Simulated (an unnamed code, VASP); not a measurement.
# Sb (Antimony) in two plane-wave programs, part 2 of 2

One calculation is typed for both programs; each brings its own data sets. How far apart do they land? Of the first pair: The structure shown is the start of the unnamed-code relaxation below; VASP solves that cell, so the two are compared at the walk's first step.

VASP 6.6.1 and the unnamed code.

So far: The starting structure; the unnamed code: relaxation, PBEsol; VASP: single point, PBEsol, start cell, pair 1.

### Step 3. VASP: single point, PBEsol, start cell, pair 1 (continued)

Level of this step: PBEsol; plane waves and PAW (Sb) (VASP).

Numbers of over 12 decimals in the logs are rounded to 6 here.

OUTCAR, selected parts (step 3):

```text
ion  position               nearest neighbor table
   1  0.241  0.241  0.241-   2 2.99   2 2.99   2 2.99   2 3.20   2 3.20   2 3.20
   2  0.759  0.759  0.759-   1 2.99   1 2.99   1 2.99   1 3.20   1 3.20   1 3.20

  LATTYP: Found a trigonal (rhomboedric) cell.
 ALAT       =     4.3922412031
 COS(alpha) =     0.5092011194

 Subroutine GETGRP returns: Found 12 space group operations
 (whereof 12 operations were pure point group operations)

The static configuration has the point symmetry D_3d.

 Found    189 irreducible k-points:

   k-points           NKPTS =    189   k-points in BZ     NKDIM =    189   number of bands    NBANDS=     11

   dimension x,y,z NGX =    30 NGY =   30 NGZ =   30
   dimension x,y,z NGXF=    60 NGYF=   60 NGZF=   60

   ENCUT  =  400.0 eV  29.40 Ry    5.42 a.u.   7.16  7.16  7.16*2*pi/ulx,y,z

   NELECT =      10.0000    total number of electrons

 k-points in reciprocal lattice and weights: Automatic mesh
   0.00000000  0.00000000  0.00000000       0.001
   0.08333333  0.00000000  0.00000000       0.003
   0.16666667 -0.00000000 -0.00000000       0.003
   0.25000000  0.00000000 -0.00000000       0.003
   0.33333333 -0.00000000  0.00000000       0.003
   0.41666667  0.00000000  0.00000000       0.003
   0.50000000  0.00000000 -0.00000000       0.002
   0.08333333  0.08333333  0.00000000       0.003
   0.16666667  0.08333333  0.00000000       0.007
[...]
-0.41666667  0.50000000  0.41666667       0.003
   0.50000000  0.50000000  0.50000000       0.001

 average (electrostatic) potential at core
       1 -85.4681       2 -85.4681

 E-fermi :   7.1988

 k-point     1 :       0.0000    0.0000    0.0000
  band No.  band energies     occupation
      1      -5.3926      2.00000
      2       2.6628      2.00000
      3       5.4661      2.00000
      4       5.4998      2.00000
      5       5.4998      2.00000
      6      10.1004     -0.00000
      7      10.3190     -0.00000
      8      10.3190     -0.00000
      9      12.0544      0.00000
     10      12.0544      0.00000
    ...

 k-point     2 :       0.0833    0.0000    0.0000
  band No.  band energies     occupation
      1      -5.3156      2.00000
      2       2.2666      2.00000
      3       5.4813      2.00000
      4       5.5059      2.00000
      5       5.7308      2.00000
      6       9.8754     -0.00000
      7      10.0175     -0.00000
      8      10.0695     -0.00000
      9      11.8760      0.00000
     10      12.1496      0.00000
    ...

 k-point     3 :       0.1667   -0.0000   -0.0000
  band No.  band energies     occupation
      1      -5.0855      2.00000
      2       1.3770      2.00000
      3       5.5228      2.00000
      4       5.5326      2.00000
      5       6.1472      2.00000
      6       9.2803     -0.00000
      7       9.3373     -0.00000
      8       9.4951     -0.00000
      9      11.8479      0.00000
     10      12.4615      0.00000
    ...

  Total       -0.2995118     -0.2995118     -0.1695619      0.0000000      0.0000000      0.0000000
  in kB       -8.1219151     -8.1219161     -4.5980408      0.0000000      0.0000004      0.0000000
  external PRESSURE =      -6.9472907 kB  Pullay stress =       0.0000000 kB

  energy-cutoff  :      400.00
  volume of cell :       59.08
      direct lattice vectors                 reciprocal lattice vectors
     2.175820000  1.256210000  3.602711000     0.229798421  0.132674173  0.092522930
    -2.175820000  1.256210000  3.602711000    -0.229798421  0.132674173  0.092522930
     0.000000000 -2.512421000  3.602711000     0.000000000 -0.265348345  0.092522893

 POSITION                                       TOTAL-FORCE (eV/Angst)
 -----------------------------------------------------------------------------------
      0.00000      0.00000      2.60797         0.000000      0.000000     -0.285765
      0.00000      0.00000      8.20016         0.000000     -0.000000      0.285765
 -----------------------------------------------------------------------------------
    total drift:                                0.000000     -0.000164     -0.000000

  FREE ENERGIE OF THE ION-ELECTRON SYSTEM (eV)
  ---------------------------------------------------
  free  energy   TOTEN  =        -9.0981010200 eV

  energy  without entropy=       -9.0997437221  energy(sigma->0) =       -9.09864859

 total charge
# of ion       s       p       d       tot
------------------------------------------
    1        1.215   1.132   0.036   2.384
    2        1.215   1.132   0.036   2.384
--------------------------------------------------
tot          2.431   2.264   0.073   4.768

[... 3 further parts left out ...]
```

The run ends at a pressure of -0.69 GPa, with forces up to 0.29 eV/Å.

### Step 4. Side by side

Known differences besides the potentials themselves: the data sets hold 30 valence electrons in the unnamed code (on its PAW soft_1 files) and 10 in VASP; the cutoff is 420 eV in the unnamed code and 400 eV in VASP; the unnamed code makes its cores anew for this functional, VASP keeps those of its PBE data sets. Total energies have different zeros and are not compared.

Forces (eV/Å; atoms numbered as in POSCAR):

| atom | unnamed code x, y, z | VASP x, y, z |
| --- | --- | --- |
| Sb1 | 0.000, 0.000, -0.314 | 0.000, 0.000, -0.286 |
| Sb2 | 0.000, 0.000, 0.314 | 0.000, 0.000, 0.286 |

The forces differ by 16 meV/Å r.m.s., which is 9.8 % of the r.m.s. force of 0.165 eV/Å (both taken over all components).

### Step 5. The unnamed code: relaxation, PBEsol

This run makes the geometry at which the two programs are then compared.

The structure compared here is the end of the unnamed-code relaxation.

This is the run of step 2 again, met here at its other cell.

### Step 6. VASP: single point, PBEsol, cell relaxed in part, pair 2

The same cell, functional, mesh and smearing now go to VASP, with its own data sets.

Input file INCAR:

```
SYSTEM = Sb
PREC = Accurate
ENCUT = 500
EDIFF = 1E-06
NELM = 120
ISMEAR = 1
SIGMA = 0.2
LREAL = .FALSE.
ALGO = Normal
GGA = PS
NBANDS = 11
LORBIT = 11
LWAVE = .FALSE.
LCHARG = .FALSE.
ISIF = 2
LASPH = .TRUE.
GGA_COMPAT = .FALSE.
KPAR = 2
```

Input file POSCAR:

```
Sb
1.0
    2.1569233666      1.2453002863      3.6661138547
   -2.1569233666      1.2453002863      3.6661138547
    0.0000000000     -2.4906005727      3.6661138547
Sb
2
Direct
    0.2361340649      0.2361340649      0.2361340649
    0.7638659351      0.7638659351      0.7638659351
```

Input file KPOINTS:

```
Automatic mesh
0
Gamma
12 12 12
0 0 0
```

Potentials, in the order of the species: Sb (PBE family, release 64).

Run with:

```sh
> mpirun -np 2 vasp_std
```

The log of the run:

```text
[banner, memory and clock lines left out]
running    2 mpi-ranks, on    1 nodes
[...]
[... a notice as in an earlier step ...]

 LDA part: xc-table for (Slater+PW92), standard interpolation
 POSCAR, INCAR and KPOINTS ok, starting setup
[...]
entering main loop
       N       E                     dE             d eps       ncg     rms          rms(c)
DAV:   1     0.339429483038E+02    0.33943E+02   -0.35223E+03  4158   0.692E+02
DAV:   2    -0.725970139122E+01   -0.41203E+02   -0.39899E+02  5417   0.112E+02
DAV:   3    -0.911338149528E+01   -0.18537E+01   -0.18343E+01  5082   0.267E+01
DAV:   4    -0.913005993481E+01   -0.16678E-01   -0.16675E-01  4598   0.297E+00
[...]
DAV:   8    -0.911566582304E+01   -0.32243E-04   -0.11274E-04  4734   0.758E-02    0.165E-02
DAV:   9    -0.911567279187E+01   -0.69688E-05   -0.12961E-05  4695   0.228E-02    0.506E-03
DAV:  10    -0.911567232264E+01    0.46923E-06   -0.14797E-06  3040   0.697E-03
   1 F= -.91156723E+01 E0= -.91164736E+01  d E =0.240395E-02
```

Hardware: 2 MPI ranks of Intel Xeon Platinum 8259CL at 2.50GHz (Skylake/Cascade Lake), shared host.

From OUTCAR (step 6):

```text
  Total        0.2343364      0.2343364      0.2138589     -0.0000000     -0.0000000      0.0000000
  in kB        6.3545424      6.3545424      5.7992513     -0.0000000     -0.0000000      0.0000000
  external PRESSURE =       6.1694453 kB  Pullay stress =       0.0000000 kB

 POSITION                                       TOTAL-FORCE (eV/Angst)
 -----------------------------------------------------------------------------------
      0.00000     -0.00000      2.59708         0.000000     -0.000000      0.047682
      0.00000     -0.00000      8.40126         0.000000      0.000000     -0.047682
 -----------------------------------------------------------------------------------
    total drift:                                0.000000      0.000000      0.000000

  FREE ENERGIE OF THE ION-ELECTRON SYSTEM (eV)
  ---------------------------------------------------
  free  energy   TOTEN  =        -9.1156723226 eV

  energy  without entropy=       -9.1180762703  energy(sigma->0) =       -9.11647364

[... 1 part as in an earlier step ...]

[... 2 further parts left out ...]
[key lines of the parts left out:]
E-fermi :   7.3401
```

The run ends at a pressure of 0.62 GPa, with forces up to 0.048 eV/Å.

### Step 7. Side by side

What differs besides the data sets and the points named for the pairs above, as far as they apply: the data sets hold 30 valence electrons in the unnamed code (on its PAW soft_1 files) and 10 in VASP; the cutoff is 420 eV in the unnamed code and 500 eV in VASP; the unnamed code's pressure holds a Pulay correction, VASP's none. Total energies have different zeros and are not compared.

Compared:

| quantity | unnamed code | VASP | difference |
| --- | --- | --- | --- |
| pressure (GPa) | 0.44 | 0.62 | -0.18 |

Forces (eV/Å; atoms numbered as in POSCAR):

| atom | unnamed code x, y, z | VASP x, y, z |
| --- | --- | --- |
| Sb1 | 0.000, 0.000, 0.000 | 0.000, 0.000, 0.048 |
| Sb2 | 0.000, 0.000, 0.000 | 0.000, 0.000, -0.048 |

The forces differ by 28 meV/Å r.m.s., where the r.m.s. force is 0.000 eV/Å in the unnamed code and 0.028 eV/Å in VASP: the atoms lie near their places of rest in the unnamed code, so a percentage would say little (all taken over all components).

### Step 8. Outcome

- r.m.s. force difference (single point, PBEsol, start cell, pair 1): 16 meV/Å
- r.m.s. force difference (single point, PBEsol, cell relaxed in part, pair 2): 28 meV/Å

The r.m.s. force difference is 28 meV/Å (single point, PBEsol, cell relaxed in part, pair 2), beyond the 12 meV/Å picked in this series as the mark of a large difference. The data sets hold unlike numbers of valence electrons (30 in the unnamed code and 10 in VASP), so part of the differences may come from the potentials. What causes the difference of the single point, PBEsol, start cell, pair 1 pair stays open here. What causes the difference of the single point, PBEsol, cell relaxed in part, pair 2 pair stays open here. Such differences can come from data sets, numerical settings and the points named under the comparisons, not from the functional's error against experiment.

[Lines on the potential files, build, host, timing and source positions are cut from VASP's logs without a mark.]

[Logs are printed without paths, hosts, clocks, repeated set-up lines and the standing remarks that a program may print on its own settings, such as how far it seeks lower states.]

[Hosts, paths, dates, database ids (printed as entryN), source tags and the programs' standing remarks are cut or masked in the printed files.]

[VASP runs that did not converge can be left out without a line of their own.]
